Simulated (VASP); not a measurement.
The system is TiPd.

```
Pd Ti
1.0
     2.81471    0.00000    0.00000
     0.00000    2.81471    0.00000
     0.00000    0.00000    3.86576
Pd Ti
1 1
Direct
  0.50000 0.50000 0.50000
  0.00000 0.00000 0.00000
```

The cell comes from a database or a generator and needn't be the stable form of this composition.

```yaml
Program: VASP 6.6.1
Task: relaxation of cell and atoms
Functional: PBE
Potentials_or_basis: VASP PAW PBE potentials, release 64 (Pd, Ti_sv)
Cutoff: 600 eV
k_mesh: 7 × 7 × 5
Occupations: fermi-dirac, width 0.05 eV
Spin: no spin polarisation
```

At the start: pressure 3.3 GPa; volume 15.31 Å³/atom.

Problem. Where does the relaxation end?

Solution. Over 9 steps the energy falls by 3.2 meV/atom and the volume is 15.63 Å³/atom (+2.1 %); space group P4/mmm (No. 123, to 0.05 Å).

Step by step:
| step | energy change (eV) | largest force (eV/Å) | pressure (GPa) | volume (Å³) |
| --- | --- | --- | --- | --- |
| 1 | 0.0000 | 0.0000 | 3.26 | 30.63 |
| 2 | 0.0028 | 0.0000 | -3.63 | 32.03 |
| 3 | -0.0063 | 0.0000 | 0.00 | 31.25 |
| 4 | -0.0063 | 0.0000 | -0.04 | 31.27 |
| 5 | -0.0064 | 0.0000 | -0.07 | 31.27 |
| 6 | -0.0064 | 0.0000 | -0.08 | 31.27 |
| 7 | -0.0064 | 0.0000 | -0.09 | 31.27 |
| 8 | -0.0064 | 0.0000 | -0.08 | 31.27 |
| 9 | -0.0064 | 0.0000 | -0.07 | 31.27 |

Final structure:
```
Pd Ti
1.0
     2.83674    0.00000    0.00000
     0.00000    2.83674    0.00000
     0.00000    0.00000    3.88559
Pd Ti
1 1
Direct
  0.50000 0.50000 0.50000
  0.00000 0.00000 0.00000
```

Timing: the PBE cell relaxation behind this (2 atoms in its input) took 96 s of wall time on one MPI rank of AMD EPYC 7R43 (Zen 3). Command: `mpirun -np 1 vasp_std > vasp.out`. The host was shared with other jobs, which can slow a run.
